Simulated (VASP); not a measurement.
# ZnNi3 (Pm-3m) in VASP: a series of runs

Runs on ZnNi3. Level: PBEsol. Tasks: single point.

All numbers are computed with VASP 6.6.1; they aren't measurements. Logs are shortened: lines on timing, memory, paths and dates and some standing lists are left out, and cuts for length are marked.

**1. The cell of the first run**

The structure is cubic, space group Pm-3m (No. 221). Conventional cell: a = 3.531 Å, b = 3.531 Å, c = 3.531 Å, α = 90.00°, β = 90.00°, γ = 90.00°. Zn (site symmetry m-3m) has 12 Ni at 2.50 Å within 3.3 Å. Within 3.3 Å of Ni (site symmetry 4/mmm) lie 4 Zn at 2.50 Å and 8 Ni at 2.50 Å.

**2. Single point, PBEsol, collinear spin, zero start**

Input file INCAR:

```
PREC = Accurate ; ENCUT = 520
EDIFF = 1E-6 ; ISMEAR = -1
SIGMA = 0.1 ; LREAL = F
LASPH = T ; NELM = 150
ALGO = Normal ; ISIF = 2
LWAVE = F ; LCHARG = F
ISPIN = 2 ; MAGMOM = 0 0 0 0
LORBIT = 11 ; NUPDOWN = 0.0
LMAXMIX = 4 ; GGA = PS
NBANDS = 33
```

Input file KPOINTS:

```
Automatic mesh
0
Gamma
  6 6 6
```

Input file POSCAR:

```
ZnNi3
1.0
    3.5314670000      0.0000000000      0.0000000000
    0.0000000000      3.5314670000      0.0000000000
    0.0000000000      0.0000000000      3.5314670000
Zn Ni
1 3
Direct
    0.0000000000      0.0000000000      0.0000000000
    0.0000000000      0.5000000000      0.5000000000
    0.5000000000      0.0000000000      0.5000000000
    0.5000000000      0.5000000000      0.0000000000
```

Potentials or basis: VASP PAW PBE potentials, release 64 (Zn, Ni).

On the command line:

```bash
$ cat potpaw_PBE.64/Zn/POTCAR potpaw_PBE.64/Ni/POTCAR > POTCAR
$ mpirun -np 1 vasp_std > vasp.out
```

OUTCAR:

```text
PREC = Accurate
   ENCUT = 520
   EDIFF = 1E-6
   ISMEAR = -1
   LREAL = F
   LASPH = T
   NELM = 150
   ISIF = 2
   ISPIN = 2
   LORBIT = 11
   NUPDOWN = 0.0
   GGA = PS

 ion  position               nearest neighbor table
   1  0.000  0.000  0.000-   2 2.50   3 2.50   4 2.50   2 2.50   3 2.50   2 2.50   4 2.50   2 2.50
                             3 2.50   4 2.50   3 2.50   4 2.50
   2  0.000  0.500  0.500-   1 2.50   3 2.50   4 2.50   1 2.50   4 2.50   1 2.50   3 2.50   1 2.50
                             3 2.50   4 2.50   4 2.50   3 2.50
   3  0.500  0.000  0.500-   1 2.50   2 2.50   4 2.50   1 2.50   4 2.50   2 2.50   4 2.50   4 2.50
                             1 2.50   2 2.50   1 2.50   2 2.50
   4  0.500  0.500  0.000-   1 2.50   2 2.50   3 2.50   2 2.50   3 2.50   1 2.50   3 2.50   3 2.50
                             1 2.50   2 2.50   2 2.50   1 2.50

  LATTYP: Found a simple cubic cell.
 ALAT       =     3.5314670000

  Lattice vectors:

 A1 = (   3.5314670000,   0.0000000000,   0.0000000000)
 A2 = (   0.0000000000,   3.5314670000,   0.0000000000)
 A3 = (   0.0000000000,   0.0000000000,   3.5314670000)

Analysis of symmetry for initial positions (statically):
=====================================================================
 Subroutine PRICEL returns:
 Original cell was already a primitive cell.

 Routine SETGRP: Setting up the symmetry group for a
 simple cubic supercell.

 Subroutine GETGRP returns: Found 48 space group operations
 (whereof 48 operations were pure point group operations)
 out of a pool of 48 trial point group operations.

The static configuration has the point symmetry O_h .

Analysis of symmetry for dynamics (positions and initial velocities):
=====================================================================
 Subroutine PRICEL returns:
 Original cell was already a primitive cell.

 Routine SETGRP: Setting up the symmetry group for a
 simple cubic supercell.

 Subroutine GETGRP returns: Found 48 space group operations
 (whereof 48 operations were pure point group operations)
 out of a pool of 48 trial point group operations.

The dynamic configuration has the point symmetry O_h .

Analysis of structural, dynamic, and magnetic symmetry:
=====================================================================
 Subroutine PRICEL returns:
 Original cell was already a primitive cell.

 Routine SETGRP: Setting up the symmetry group for a
 simple cubic supercell.

 Subroutine GETGRP returns: Found 48 space group operations
 (whereof 48 operations were pure point group operations)
 out of a pool of 48 trial point group operations.

The overall configuration has the point symmetry O_h .

 Subroutine INISYM returns: Found 48 space group operations
 (whereof 48 operations are pure point group operations),
 and found     1 'primitive' translations

----------------------------------------------------------------------------------------

                                     Primitive cell

  volume of cell :      44.0418

  direct lattice vectors                    reciprocal lattice vectors
     3.531467000  0.000000000  0.000000000     0.283168440  0.000000000  0.000000000
     0.000000000  3.531467000  0.000000000     0.000000000  0.283168440  0.000000000
     0.000000000  0.000000000  3.531467000     0.000000000  0.000000000  0.283168440

  length of vectors
     3.531467000  3.531467000  3.531467000     0.283168440  0.283168440  0.283168440

  position of ions in fractional coordinates (direct lattice)
     0.000000000  0.000000000  0.000000000
     0.000000000  0.500000000  0.500000000
     0.500000000  0.000000000  0.500000000
     0.500000000  0.500000000  0.000000000

  ion indices of the primitive-cell ions
   primitive index   ion index
                 1           1
                 2           2
                 3           3
                 4           4

----------------------------------------------------------------------------------------

 KPOINTS: Automatic mesh

Automatic generation of k-mesh.
 Grid dimensions read from file:
 generate k-points for:    6    6    6

 Generating k-lattice:

  Cartesian coordinates                     Fractional coordinates (reciprocal lattice)
     0.047194740  0.000000000  0.000000000     0.166666667  0.000000000  0.000000000
     0.000000000  0.047194740  0.000000000     0.000000000  0.166666667  0.000000000
     0.000000000  0.000000000  0.047194740     0.000000000  0.000000000  0.166666667

  Length of vectors
     0.047194740  0.047194740  0.047194740

  Shift w.r.t. Gamma in fractional coordinates (k-lattice)
     0.000000000  0.000000000  0.000000000

 Subroutine IBZKPT returns following result:
 ===========================================

 Found     20 irreducible k-points:

 Following reciprocal coordinates:
            Coordinates               Weight
  0.000000  0.000000  0.000000      1.000000
  0.166667  0.000000  0.000000      6.000000
  0.333333  0.000000  0.000000      6.000000
  0.500000  0.000000  0.000000      3.000000
  0.166667  0.166667  0.000000     12.000000
  0.333333  0.166667  0.000000     24.000000
[... 12 lines left out ...]
  0.500000  0.500000  0.333333      6.000000
  0.500000  0.500000  0.500000      1.000000
   k-points           NKPTS =     20   k-points in BZ     NKDIM =     20   number of bands    NBANDS=     33
   number of dos      NEDOS =    301   number of ions     NIONS =      4
   total plane-waves  NPLWV =  21952
   dimension x,y,z NGX =    28 NGY =   28 NGZ =   28
   dimension x,y,z NGXF=    56 NGYF=   56 NGZF=   56
   ions per type =               1   3
   NGX,Y,Z   is equivalent  to a cutoff of  13.18, 13.18, 13.18 a.u.
   NGXF,Y,Z  is equivalent  to a cutoff of  26.36, 26.36, 26.36 a.u.
 SYSTEM =  unknown system
   PREC   = accura    normal or accurate (medium, high low for compatibility)
   ISTART =      0    job   : 0-new  1-cont  2-samecut
   ICHARG =      2    charge: 1-file 2-atom 10-const
   ISPIN  =      2    spin polarized calculation?
   LNONCOLLINEAR =      F non collinear calculations
   LSORBIT =      F    spin-orbit coupling
   LASPH  =      T    aspherical Exc in radial PAW
   ENCUT  =  520.0 eV  38.22 Ry    6.18 a.u.   6.57  6.57  6.57*2*pi/ulx,y,z
   NELM   =    150;   NELMIN=  2; NELMDL= -5     # of ELM steps
   EDIFF  = 0.1E-05   stopping-criterion for ELM
   LREAL  =      F    real-space projection
   EDIFFG = 0.1E-04   stopping-criterion for IOM
   NSW    =      0    number of steps for IOM
   IBRION =     -1    ionic relax: 0-MD 1-quasi-New 2-CG
   NFREE  =      0    steps in history (QN), initial steepest desc. (CG)
   ISIF   =      2    stress and relaxation
   ISYM   =      2    0-nonsym 1-usesym 2-fastsym
   POTIM  = 0.5000    time-step for ionic-motion
   TEBEG  =    0.0;   TEEND  =   0.0 temperature during run
   PSTRESS=    0.0 pullay stress
   NELECT =      42.0000    total number of electrons
   NUPDOWN=       0.0000    fix difference up-down
   EMIN   =  10.00;   EMAX   =-10.00  energy-range for DOS
   EFERMI =   0.00;   METHOD = LEGACY
   ISMEAR =    -1;   SIGMA  =   0.10  broadening in eV -4-tet -1-fermi 0-gaus
   EFERMI_NEDOS =   21; number of points for ismear=-14 and -15
   IALGO  =     38    algorithm
   IMIX   =      4    mixing-type and parameters
     AMIX     =   0.40;   BMIX     =  1.00
     AMIX_MAG =   1.60;   BMIX_MAG =  1.00
  volume/ion in A,a.u.               =      11.01        74.30
  Fermi-wavevector in a.u.,A,eV,Ry     =   1.611398  3.045100 35.328928  2.596603
  Thomas-Fermi vector in A             =   2.706794
   LORBIT       =     11    0 simple, 1 ext, 2 COOP (PROOUT), +10 PAW based schemes
   GGA     = PS    functional components
   LHFCALC =     F    Hartree Fock is set to
   AEXX    =    0.0000 exact exchange contribution
   IVDW    =     0    specifies the selected vdW correction
   LEPSILON=     F    determine dielectric tensor
   LRPA    =     F    only Hartree local field effects (RPA)
 spin polarized calculation
  energy-cutoff  :      520.00
  volume of cell :       44.04
 maximum number of plane-waves:      1213
 NGX is ok and might be reduce to    28
   NGX = 13   NGY = 13   NGZ = 13

 number of electron      42.0000004 magnetization       0.0000000

 number of electron      42.0000004 magnetization      -0.0000000

 Free energy of the ion-electron system (eV)
  ---------------------------------------------------
  ext. energy  EPLUGINS =         0.00000000
  ---------------------------------------------------
  free energy    TOTEN  =       -20.54635879 eV

  energy without entropy =      -20.35196225  energy(sigma->0) =      -20.44916052

 E-fermi :   7.7112     XC(G=0): -13.3888

 val. band max:        7.7041312476   @ k =   0.5000   0.1667   0.0000
 cond. band min:       7.7115202420   @ k =   0.3333   0.1667   0.0000
 fundamental gap:      0.0073889943
 Fermi energy:         7.7112178961

 spin component 1

 k-point     1 :       0.0000    0.0000    0.0000
  band No.  band energies     occupation
      1      -1.9987      1.00000
      2       0.4419      1.00000
      3       0.4419      1.00000
      4       0.7558      1.00000
      5       0.7558      1.00000
      6       0.7558      1.00000
[... 25 lines left out ...]
     32      22.2593      0.00000
     33      22.2593      0.00000

 k-point     2 :       0.1667    0.0000    0.0000
  band No.  band energies     occupation
      1      -1.6474      1.00000
      2       0.4902      1.00000
      3       0.5196      1.00000
      4       0.7742      1.00000
      5       0.7787      1.00000
      6       0.7787      1.00000
[... 25 lines left out ...]
     32      22.3161      0.00000
     33      22.3161      0.00000
[... 610 lines left out ...]
     32      27.8323      0.00000
     33      29.5378      0.00000

 k-point    20 :       0.5000    0.5000    0.5000
  band No.  band energies     occupation
      1       0.4763      1.00000
      2       0.4763      1.00000
      3       0.4763      1.00000
      4       1.0713      1.00000
      5       1.0713      1.00000
      6       2.4144      1.00000
[... 25 lines left out ...]
     32      29.7724      0.00000
     33      30.3067      0.00000
 Fermi energy:         7.7112208267

 spin component 2

 k-point     1 :       0.0000    0.0000    0.0000
  band No.  band energies     occupation
      1      -1.9987      1.00000
      2       0.4419      1.00000
      3       0.4419      1.00000
      4       0.7558      1.00000
      5       0.7558      1.00000
      6       0.7558      1.00000
[... 25 lines left out ...]
     32      22.2593      0.00000
     33      22.2593      0.00000

 k-point     2 :       0.1667    0.0000    0.0000
  band No.  band energies     occupation
      1      -1.6474      1.00000
      2       0.4902      1.00000
      3       0.5196      1.00000
      4       0.7742      1.00000
      5       0.7787      1.00000
      6       0.7787      1.00000
[... 25 lines left out ...]
     32      22.3161      0.00000
     33      22.3161      0.00000
[... 610 lines left out ...]
     32      27.8323      0.00000
     33      29.5377      0.00000

 k-point    20 :       0.5000    0.5000    0.5000
  band No.  band energies     occupation
      1       0.4763      1.00000
      2       0.4763      1.00000
      3       0.4763      1.00000
      4       1.0713      1.00000
      5       1.0713      1.00000
      6       2.4144      1.00000
[... 25 lines left out ...]
     32      29.7724      0.00000
     33      30.3067      0.00000

------------------------ aborting loop because EDIFF is reached ----------------------------------------

  FORCE on cell =-STRESS in cart. coord.  units (eV):
  Direction    XX          YY          ZZ          XY          YZ          ZX
  --------------------------------------------------------------------------------------
  -------------------------------------------------------------------------------------
  Total       -0.4654565     -0.4654565     -0.4654565      0.0000000      0.0000000     -0.0000000
  in kB      -16.9326208    -16.9326208    -16.9326208      0.0000000      0.0000000     -0.0000000
  external PRESSURE =     -16.9326208 kB  Pullay stress =       0.0000000 kB

 VOLUME and BASIS-vectors are now :
 -----------------------------------------------------------------------------
  energy-cutoff  :      520.00
  volume of cell :       44.04
      direct lattice vectors                 reciprocal lattice vectors
     3.531467000  0.000000000  0.000000000     0.283168440  0.000000000  0.000000000
     0.000000000  3.531467000  0.000000000     0.000000000  0.283168440  0.000000000
     0.000000000  0.000000000  3.531467000     0.000000000  0.000000000  0.283168440

 POSITION                                       TOTAL-FORCE (eV/Angst)
 -----------------------------------------------------------------------------------
      0.00000      0.00000      0.00000         0.000000      0.000000      0.000000
      0.00000      1.76573      1.76573         0.000000      0.000000      0.000000
      1.76573      0.00000      1.76573         0.000000      0.000000      0.000000
      1.76573      1.76573      0.00000         0.000000      0.000000      0.000000
 -----------------------------------------------------------------------------------
    total drift:                                0.000000      0.000000      0.000000

  FREE ENERGIE OF THE ION-ELECTRON SYSTEM (eV)
  ---------------------------------------------------
  free  energy   TOTEN  =       -20.5463587869 eV

  energy  without entropy=      -20.3519622479  energy(sigma->0) =      -20.44916052

 total charge

# of ion       s       p       d       tot
------------------------------------------
    1        0.628   0.613   9.764  11.005
    2        0.488   0.491   8.375   9.354
    3        0.488   0.491   8.375   9.354
    4        0.488   0.491   8.375   9.354
--------------------------------------------------
tot          2.092   2.088  34.889  39.069

 magnetization (x)

# of ion       s       p       d       tot
------------------------------------------
    1        0.000  -0.000  -0.000  -0.000
    2       -0.000  -0.000   0.000   0.000
    3       -0.000  -0.000   0.000   0.000
    4       -0.000  -0.000   0.000   0.000
--------------------------------------------------
tot         -0.000  -0.000   0.000   0.000
```

It took 24 s on 1 thread of Intel Xeon 6975P-C (Granite Rapids), shared host; peak memory 0.19 GiB.

What came out:

```yaml
Free_energy: -20.5464 eV
Pressure: -1.7 GPa
Net_moment: 0.00 μB per cell
Valence_electrons_inside_the_program's_atomic_spheres: Zn 11.01; Ni 9.35
```

Caveat: the PAW data sets were made with another functional, which shifts forces and pressure a little; the total moment is fixed, so each spin has its own Fermi level.

(Continued in part 2 of 2.)
